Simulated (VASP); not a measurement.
# TiSi32 (a cell with a defect) in VASP: notebook

TiSi32 (a cell with a defect) is run at these levels: HSE06; tasks: single point.

All numbers are computed with VASP 6.6.1; they aren't measurements. Logs are shortened: lines on timing, memory, paths and dates and some standing lists are left out, and cuts for length are marked.

## (1) The cell of the first run

The cell holds a defect, 33 atoms: a = 9.474 Å, b = 9.474 Å, c = 9.474 Å, α = 109.47°, β = 109.47°, γ = 109.47°.

## (2) Single point, HSE06, collinear spin

File POSCAR:

```
TiSi32
1.0
   -5.4697000600      5.4697000600      5.4697000600
    5.4697000600     -5.4697000600      5.4697000600
    5.4697000600      5.4697000600     -5.4697000600
Si Ti
32 1
Direct
    0.0037091250      0.0036714130      0.7507370420
    0.0006070960      0.2505643630      0.5007199970
    0.0006155980      0.5005624820      0.2507228730
    0.0036874360      0.7505437880      0.0038146410
    0.2506156940      0.0005539960      0.5007367840
    0.2592145060      0.2591614410      0.2593521450
    0.2505830640      0.5005493800      0.0007162120
    0.2419907700      0.7505606390      0.7507358200
    0.5006089710      0.0005749460      0.2507360940
    0.5006083060      0.2505631640      0.0007169330
    0.4975185460      0.4974818660      0.7507321230
    0.4975298350      0.7505525470      0.4976244650
    0.7505963000      0.0036237920      0.0038279150
    0.7505974210      0.2419370680      0.7507502170
    0.7506100350      0.4974354930      0.4976547400
    0.7505957880      0.7505343160      0.2421075590
    0.0128128290      0.0127856160      0.0129318920
    0.0021111840      0.2515646010      0.7507078740
    0.0000940720      0.4990371180      0.4991914050
    0.0021455730      0.7505683560      0.2517458280
    0.2516161930      0.0020863380      0.7507289830
    0.2496062330      0.2495519230      0.5012747650
    0.2496023980      0.5010695260      0.2497167670
    0.2516199180      0.7505685970      0.0022691450
    0.4990856870      0.0000403700      0.4992033060
    0.5011236620      0.2495579730      0.2497057590
    0.4990522590      0.4990199290      0.0001903150
    0.4883750400      0.7505399520      0.7506953920
    0.7505990530      0.0020771340      0.2517511750
    0.7506030960      0.2515443940      0.0022738600
    0.7506008090      0.4883383690      0.7507428110
    0.7506400560      0.7505275500      0.4885254090
    0.7506087880      0.7505640870      0.7507323110
```

File INCAR.step1:

```
PREC     = Accurate       # precision mode
ENCUT    = 520            # plane-wave cutoff, eV
EDIFF    = 1E-5           # SCF threshold, eV
ISMEAR   = -1             # smearing method
SIGMA    = 0.01           # smearing width, eV
LREAL    = Auto         
LASPH    = True           # aspherical terms in the spheres
NELM     = 150            # most SCF steps
ALGO     = Normal         # electronic algorithm
ISIF     = 2              # what is computed and relaxed
LWAVE    = True           # write WAVECAR
LCHARG   = False          # write CHGCAR
ISPIN    = 2              # spin polarisation
MAGMOM   = 0 0 0 0 0 0 0 0 0 0 0 0 0 0 0 0 0 0 0 0 0 0 0 0 0 0 0 0 0 0 0 0 3 # initial moments
LORBIT   = 11             # projections on sites
NUPDOWN  = 3.0            # fixed moment
LMAXMIX  = 4              # l up to which the mixer works
GGA      = PE             # functional
NELECT   = 139.0        
NBANDS   = 96             # bands
LUSENCCL = False
```

File INCAR.step2:

```
PREC     = Accurate       # precision mode
ENCUT    = 520            # plane-wave cutoff, eV
EDIFF    = 1E-7           # SCF threshold, eV
ISMEAR   = -1             # smearing method
SIGMA    = 0.01           # smearing width, eV
LREAL    = Auto         
LASPH    = True           # aspherical terms in the spheres
NELM     = 150            # most SCF steps
ALGO     = Normal         # electronic algorithm
ISIF     = 2              # what is computed and relaxed
LWAVE    = False          # write WAVECAR
LCHARG   = False          # write CHGCAR
ISPIN    = 2              # spin polarisation
MAGMOM   = 0 0 0 0 0 0 0 0 0 0 0 0 0 0 0 0 0 0 0 0 0 0 0 0 0 0 0 0 0 0 0 0 3 # initial moments
LORBIT   = 11             # projections on sites
NUPDOWN  = 3.0            # fixed moment
LMAXMIX  = 4              # l up to which the mixer works
GGA      = PE             # functional
LHFCALC  = True           # exact exchange
HFSCREEN = 0.2079         # screening, 1/A
PRECFOCK = Fast         
ISTART   = 1            
NELECT   = 139.0        
NBANDS   = 96             # bands
LUSENCCL = False
```

File KPOINTS:

```
Automatic mesh
0
Gamma
  1 1 1
```

Potentials or basis: VASP PAW PBE potentials, release 64 (Si, Ti_sv).

On the command line:

```
$ cat potpaw_PBE.64/Si/POTCAR potpaw_PBE.64/Ti_sv/POTCAR > POTCAR
$ cp INCAR.step1 INCAR
$ mpirun -np 1 vasp_gam > vasp.out
$ cp INCAR.step2 INCAR
$ mpirun -np 1 vasp_gam > vasp.out
```

OUTCAR:

```text
PREC = Accurate
   ENCUT = 520
   EDIFF = 1E-7
   ISMEAR = -1
   LREAL = Auto
   LASPH = True
   NELM = 150
   ISIF = 2
   ISPIN = 2
   LORBIT = 11
   NUPDOWN = 3.0
   GGA = PE
   LHFCALC = True
   HFSCREEN = 0.2079
   PRECFOCK = Fast
   ISTART = 1
   NELECT = 139.0

 ion  position               nearest neighbor table
   1  0.004  0.004  0.751-  18 2.35  21 2.35  17 2.43  32 2.43  33 2.77
   2  0.001  0.251  0.501-  22 2.36  18 2.36  19 2.36  29 2.36
   3  0.001  0.501  0.251-  19 2.36  23 2.36  20 2.36  30 2.36
   4  0.004  0.751  0.004-  20 2.35  24 2.35  31 2.43  17 2.43  33 2.77
   5  0.251  0.001  0.501-  21 2.36  20 2.36  25 2.36  22 2.36
   6  0.259  0.259  0.259-  17 2.33  23 2.35  26 2.35  22 2.35
   7  0.251  0.501  0.001-  23 2.36  27 2.36  18 2.36  24 2.36
   8  0.242  0.751  0.751-  28 2.33  21 2.35  24 2.35  19 2.35
   9  0.501  0.001  0.251-  29 2.36  25 2.36  24 2.36  26 2.36
  10  0.501  0.251  0.001-  30 2.36  27 2.36  26 2.36  21 2.36
  11  0.498  0.497  0.751-  22 2.35  27 2.35  28 2.43  31 2.43  33 2.77
  12  0.498  0.751  0.498-  23 2.35  25 2.35  28 2.43  32 2.43  33 2.77
  13  0.751  0.004  0.004-  30 2.35  29 2.35  17 2.43  28 2.43  33 2.77
  14  0.751  0.242  0.751-  31 2.33  30 2.35  25 2.35  18 2.35
  15  0.751  0.497  0.498-  26 2.35  19 2.35  31 2.43  32 2.43  33 2.77
  16  0.751  0.751  0.242-  32 2.33  27 2.35  20 2.35  29 2.35
  17  0.013  0.013  0.013-   6 2.33   1 2.43  13 2.43   4 2.43  33 2.48
  18  0.002  0.252  0.751-   1 2.35  14 2.35   2 2.36   7 2.36
  19  0.000  0.499  0.499-  15 2.35   8 2.35   3 2.36   2 2.36
  20  0.002  0.751  0.252-   4 2.35  16 2.35   5 2.36   3 2.36
  21  0.252  0.002  0.751-   1 2.35   8 2.35   5 2.36  10 2.36
  22  0.250  0.250  0.501-  11 2.35   6 2.35   2 2.36   5 2.36
  23  0.250  0.501  0.250-  12 2.35   6 2.35   3 2.36   7 2.36
  24  0.252  0.751  0.002-   4 2.35   8 2.35   9 2.36   7 2.36
  25  0.499  0.000  0.499-  12 2.35  14 2.35   5 2.36   9 2.36
  26  0.501  0.250  0.250-  15 2.35   6 2.35  10 2.36   9 2.36
  27  0.499  0.499  0.000-  11 2.35  16 2.35  10 2.36   7 2.36
  28  0.488  0.751  0.751-   8 2.33  11 2.43  12 2.43  13 2.43  33 2.48
  29  0.751  0.002  0.252-  13 2.35  16 2.35   9 2.36   2 2.36
  30  0.751  0.252  0.002-  13 2.35  14 2.35  10 2.36   3 2.36
  31  0.751  0.488  0.751-  14 2.33   4 2.43  15 2.43  11 2.43  33 2.48
  32  0.751  0.751  0.489-  16 2.33  15 2.43   1 2.43  12 2.43  33 2.48
  33  0.751  0.751  0.751-  32 2.48  17 2.48  28 2.48  31 2.48  13 2.77  11 2.77  12 2.77   4 2.77
                             1 2.77  15 2.77

  LATTYP: Found a body centered cubic cell.
 ALAT       =    10.9394001200

  Lattice vectors:

 A1 = (  -5.4697000600,   5.4697000600,   5.4697000600)
 A2 = (   5.4697000600,  -5.4697000600,   5.4697000600)
 A3 = (   5.4697000600,   5.4697000600,  -5.4697000600)

Analysis of symmetry for initial positions (statically):
=====================================================================
 Subroutine PRICEL returns:
 Original cell was already a primitive cell.

 Routine SETGRP: Setting up the symmetry group for a
 body centered cubic supercell.

 Subroutine GETGRP returns: Found  1 space group operations
 (whereof  1 operations were pure point group operations)
 out of a pool of 48 trial point group operations.

The static configuration has the point symmetry C_1 .

Analysis of symmetry for dynamics (positions and initial velocities):
=====================================================================
 Subroutine PRICEL returns:
 Original cell was already a primitive cell.

 Routine SETGRP: Setting up the symmetry group for a
 body centered cubic supercell.

 Subroutine GETGRP returns: Found  1 space group operations
 (whereof  1 operations were pure point group operations)
 out of a pool of 48 trial point group operations.

The dynamic configuration has the point symmetry C_1 .

Analysis of structural, dynamic, and magnetic symmetry:
=====================================================================
 Subroutine PRICEL returns:
[... 43 lines left out ...]
  ---------------------------------------------------
  free energy    TOTEN  =      -213.11906697 eV

  energy without entropy =     -213.11906697  energy(sigma->0) =     -213.11906697

 E-fermi :   5.7980     XC(G=0):  -7.8801

 val. band max:        5.7190713639   @ k =   0.0000   0.0000   0.0000
 cond. band min:       6.6184249341   @ k =   0.0000   0.0000   0.0000
 fundamental gap:      0.8993535702
 Fermi energy:         6.0746672609

 spin component 1

 k-point     1 :       0.0000    0.0000    0.0000
  band No.  band energies     occupation
      1     -55.8033      1.00000
      2     -30.6328      1.00000
      3     -30.6327      1.00000
      4     -30.6327      1.00000
      5      -7.6723      1.00000
      6      -5.5573      1.00000
[... 73 lines left out ...]
     80       8.5323      0.00000
     81       8.5324      0.00000
 Fermi energy:         5.7980019602

 spin component 2

 k-point     1 :       0.0000    0.0000    0.0000
  band No.  band energies     occupation
      1     -54.6397      1.00000
      2     -29.3386      1.00000
      3     -29.3385      1.00000
      4     -29.3384      1.00000
      5      -7.5830      1.00000
      6      -5.4542      1.00000
[... 73 lines left out ...]
     80       8.6783      0.00000
     81       8.6783      0.00000
 [bands above 81 left out]

------------------------ aborting loop because EDIFF is reached ----------------------------------------

  FORCE on cell =-STRESS in cart. coord.  units (eV):
  Direction    XX          YY          ZZ          XY          YZ          ZX
  --------------------------------------------------------------------------------------
  -------------------------------------------------------------------------------------
  Total      -13.4088858    -13.4082123    -13.4028171     -0.0283545     -0.0451614     -0.0343023
  in kB      -32.8210710    -32.8194223    -32.8062164     -0.0694036     -0.1105422     -0.0839620
  external PRESSURE =     -32.8155699 kB  Pullay stress =       0.0000000 kB

 VOLUME and BASIS-vectors are now :
 -----------------------------------------------------------------------------
  energy-cutoff  :      520.00
  volume of cell :      654.56
      direct lattice vectors                 reciprocal lattice vectors
    -5.469700060  5.469700060  5.469700060     0.000000000  0.091412691  0.091412691
     5.469700060 -5.469700060  5.469700060     0.091412691  0.000000000  0.091412691
     5.469700060  5.469700060 -5.469700060     0.091412691  0.091412691  0.000000000

 POSITION                                       TOTAL-FORCE (eV/Angst)
 -----------------------------------------------------------------------------------
      4.10610      4.10651     -4.06594        -0.002462     -0.001916     -0.047099
      4.10598      1.37160     -1.36496        -0.000965     -0.000507     -0.001133
      4.10594     -1.36318      1.36991        -0.000090     -0.000262     -0.001866
      4.10595     -4.06422      4.10455        -0.000751     -0.047025      0.000195
      1.37112      4.10664     -1.36506        -0.000721     -0.000952     -0.000681
      1.41829      1.41887      1.41678        -0.062078     -0.062453     -0.061046
[... 25 lines left out ...]
      2.67147      2.67270      5.53885         0.113867      0.111072     -0.111024
      4.10604      4.10653      4.10468        -0.002275     -0.002965      0.004421
 -----------------------------------------------------------------------------------
    total drift:                               -0.006419     -0.008791      0.006466

  FREE ENERGIE OF THE ION-ELECTRON SYSTEM (eV)
  ---------------------------------------------------
  free  energy   TOTEN  =      -213.1190669711 eV

  energy  without entropy=     -213.1190669711  energy(sigma->0) =     -213.11906697

 total charge

# of ion       s       p       d       tot
------------------------------------------
    1        0.742   0.949   0.000   1.690
    2        0.743   0.958   0.000   1.701
    3        0.743   0.958   0.000   1.701
    4        0.742   0.949   0.000   1.690
    5        0.743   0.958   0.000   1.701
    6        0.747   0.956   0.000   1.703
[... 25 lines left out ...]
   32        0.758   0.940   0.000   1.698
   33        2.148   6.127   2.094  10.370
--------------------------------------------------
tot         26.100  36.649   2.094  64.844

 magnetization (x)

# of ion       s       p       d       tot
------------------------------------------
    1        0.001   0.038   0.000   0.039
    2        0.000   0.012   0.000   0.012
    3        0.000   0.012   0.000   0.012
    4        0.001   0.038   0.000   0.039
    5        0.000   0.012   0.000   0.012
    6       -0.002  -0.011   0.000  -0.014
[... 25 lines left out ...]
   32        0.001  -0.006   0.000  -0.004
   33        0.011   0.016   1.044   1.072
--------------------------------------------------
tot          0.092   0.197   1.044   1.333
```

It took 3 min on 1 × NVIDIA H100 80GB with 1 thread of Intel Xeon Platinum 8481C at 2.70GHz (Sapphire Rapids), shared host; peak memory 1.5 GiB.

Results:

```
Free energy                                           : -213.1191 eV
Largest force                                         : 0.195 eV/Å
Net moment                                            : 3.00 μB per cell
Site moments                                          : Si +0.04, +0.01, -0.01, -0.00, +0.00 (each value once); Ti +1.07 μB
Valence electrons inside the program's atomic spheres : Si 1.69, 1.70, 1.71 (each value once); Ti 10.37
```

Forces on the atoms (eV/Å):
```
Si  -0.002 -0.002 -0.047
Si  -0.001 -0.001 -0.001
Si   0.000  0.000 -0.002
Si  -0.001 -0.047  0.000
Si  -0.001 -0.001 -0.001
Si  -0.062 -0.062 -0.061
Si  -0.001  0.000 -0.001
Si  -0.060  0.060  0.060
Si   0.000  0.000 -0.002
Si  -0.001 -0.001 -0.001
Si   0.001  0.001  0.047
Si   0.001  0.048  0.002
Si  -0.047 -0.003 -0.001
Si   0.059 -0.060  0.060
Si   0.048  0.001  0.002
Si   0.061  0.060 -0.059
Si  -0.111 -0.109 -0.112
Si   0.043 -0.042  0.039
Si  -0.038  0.044  0.041
Si   0.042  0.039 -0.043
Si  -0.042  0.043  0.039
Si  -0.044 -0.043 -0.039
Si  -0.042 -0.037 -0.043
Si  -0.042  0.040  0.042
Si   0.043 -0.038  0.042
Si  -0.037 -0.042 -0.044
Si   0.043  0.043 -0.037
Si  -0.110  0.113  0.113
Si   0.039  0.043 -0.042
Si   0.040 -0.042  0.044
Si   0.113 -0.112  0.113
Si   0.114  0.111 -0.111
Ti  -0.002 -0.003  0.004
```

Caveat: the k points lie up to 0.81 Å⁻¹ apart, too coarse for converged energies, forces and pressures; the cell carries a net charge on a neutralising background, which shifts energy and pressure; the cell is charged against a uniform background, so pressure and absolute levels hang on convention; the PAW data sets were made with another functional, which shifts forces and pressure a little; the total moment is fixed, so each spin has its own Fermi level and the state may be an excited one.

## (3) Single point, HSE06, collinear spin

File POSCAR:

```
TiSi32
1.0
   -5.4697000600      5.4697000600      5.4697000600
    5.4697000600     -5.4697000600      5.4697000600
    5.4697000600      5.4697000600     -5.4697000600
Si Ti
32 1
Direct
    0.0043809170      0.0043259070      0.7514234060
    0.0007746900      0.2506764190      0.5006841740
    0.0005314180      0.5003742720      0.2505099880
    0.0022224050      0.7505033380      0.0032224880
    0.2507311480      0.0007292350      0.5006762570
    0.2583428680      0.2582996400      0.2586743540
    0.2505167530      0.5006682830      0.0006008770
    0.2428149900      0.7505412090      0.7509043540
    0.5004218020      0.0004728540      0.2505051130
    0.5007041660      0.2504522470      0.0005938540
    0.4989561060      0.4989077900      0.7515520830
    0.4968886800      0.7505287340      0.4977867100
    0.7505564340      0.0021711360      0.0032155500
    0.7505967390      0.2427644980      0.7509186690
    0.7505700760      0.4968393200      0.4977621190
    0.7505759590      0.7505292410      0.2437386450
    0.0126552660      0.0125903580      0.0119386830
    0.0019827390      0.2513356500      0.7505799250
   -0.0000517250      0.4991964990      0.4991866290
    0.0018075290      0.7505478520      0.2514807360
    0.2513804550      0.0019249380      0.7505626810
    0.2505266430      0.2504804910      0.5021712130
    0.2498721880      0.5011740880      0.2498385800
    0.2506481270      0.7505762770      0.0022423280
    0.4992536480     -0.0000989030      0.4991901350
    0.5012104860      0.2498104010      0.2498327980
    0.4993723620      0.4993172600      0.0002371390
    0.4885686490      0.7505583450      0.7499998300
    0.7506001860      0.0017609110      0.2514760320
    0.7506264110      0.2506047820      0.0022539190
    0.7505876080      0.4884945740      0.7499601610
    0.7506862110      0.7506448750      0.4899615040
    0.7506734040      0.7506100060      0.7503916200
```

File INCAR.step1:

```
PREC = Accurate
ENCUT = 520
EDIFF = 1E-5
ISMEAR = -1
SIGMA = 0.01
LREAL = Auto
LASPH = True
NELM = 150
ALGO = Normal
ISIF = 2
LWAVE = True
LCHARG = False
ISPIN = 2
MAGMOM = 0 0 0 0 0 0 0 0 0 0 0 0 0 0 0 0 0 0 0 0 0 0 0 0 0 0 0 0 0 0 0 0 2
LORBIT = 11
NUPDOWN = 2.0
LMAXMIX = 4
GGA = PE
NBANDS = 96
LUSENCCL = False
```

File INCAR.step2:

```
PREC = Accurate
ENCUT = 520
EDIFF = 1E-7
ISMEAR = -1
SIGMA = 0.01
LREAL = Auto
LASPH = True
NELM = 150
ALGO = Normal
ISIF = 2
LWAVE = False
LCHARG = False
ISPIN = 2
MAGMOM = 0 0 0 0 0 0 0 0 0 0 0 0 0 0 0 0 0 0 0 0 0 0 0 0 0 0 0 0 0 0 0 0 2
LORBIT = 11
NUPDOWN = 2.0
LMAXMIX = 4
GGA = PE
LHFCALC = True
HFSCREEN = 0.2079
PRECFOCK = Fast
ISTART = 1
NBANDS = 96
LUSENCCL = False
```

KPOINTS is that of step 2.

Potentials or basis: VASP PAW PBE potentials, release 64 (Si, Ti_sv).

On the command line:

```
$ cat potpaw_PBE.64/Si/POTCAR potpaw_PBE.64/Ti_sv/POTCAR > POTCAR
$ cp INCAR.step1 INCAR
$ mpirun -np 1 vasp_gam > vasp.out
$ cp INCAR.step2 INCAR
$ mpirun -np 1 vasp_gam > vasp.out
```

Wall time 3.8 min (1 × NVIDIA H100 80GB with 1 thread of Intel Xeon Platinum 8481C at 2.70GHz (Sapphire Rapids), shared host); peak memory 1.6 GiB.

Results (log left out):

```
Free energy                                           : -206.8142 eV
Pressure                                              : -1.4 GPa
Largest force                                         : 0.354 eV/Å
Net moment                                            : 2.00 μB per cell
Site moments                                          : Si +0.02, +0.01, +0.03, -0.01, -0.00, +0.00 (each value once); Ti +0.74 μB
Valence electrons inside the program's atomic spheres : Si 1.70, 1.69, 1.71, 1.72 (each value once); Ti 10.39
```

Forces on the atoms (eV/Å):
```
Si   0.211  0.211  0.138
Si   0.129 -0.143 -0.085
Si   0.080  0.129  0.145
Si   0.141 -0.289 -0.146
Si  -0.143  0.129 -0.085
Si  -0.107 -0.106 -0.046
Si  -0.142  0.080 -0.133
Si  -0.104  0.046  0.108
Si   0.129  0.080  0.146
Si   0.080 -0.141 -0.133
Si   0.144  0.144  0.290
Si   0.209 -0.135 -0.208
Si  -0.288  0.142 -0.145
Si   0.046 -0.104  0.108
Si  -0.135  0.209 -0.209
Si   0.075  0.075 -0.073
Si  -0.121 -0.122  0.076
Si   0.055 -0.096  0.059
Si  -0.057  0.055  0.094
Si   0.043  0.025 -0.041
Si  -0.096  0.055  0.059
Si  -0.060 -0.059 -0.027
Si  -0.096 -0.056 -0.053
Si  -0.061  0.030  0.060
Si   0.054 -0.057  0.094
Si  -0.056 -0.096 -0.053
Si   0.043  0.043 -0.024
Si  -0.126 -0.080  0.129
Si   0.025  0.043 -0.041
Si   0.029 -0.060  0.060
Si  -0.079 -0.124  0.130
Si   0.136  0.136 -0.140
Ti   0.042  0.038 -0.051
```

Caveat: the k points lie up to 0.81 Å⁻¹ apart, too coarse for converged energies, forces and pressures; the PAW data sets were made with another functional, which shifts forces and pressure a little; the total moment is fixed, so each spin has its own Fermi level and the state may be an excited one.
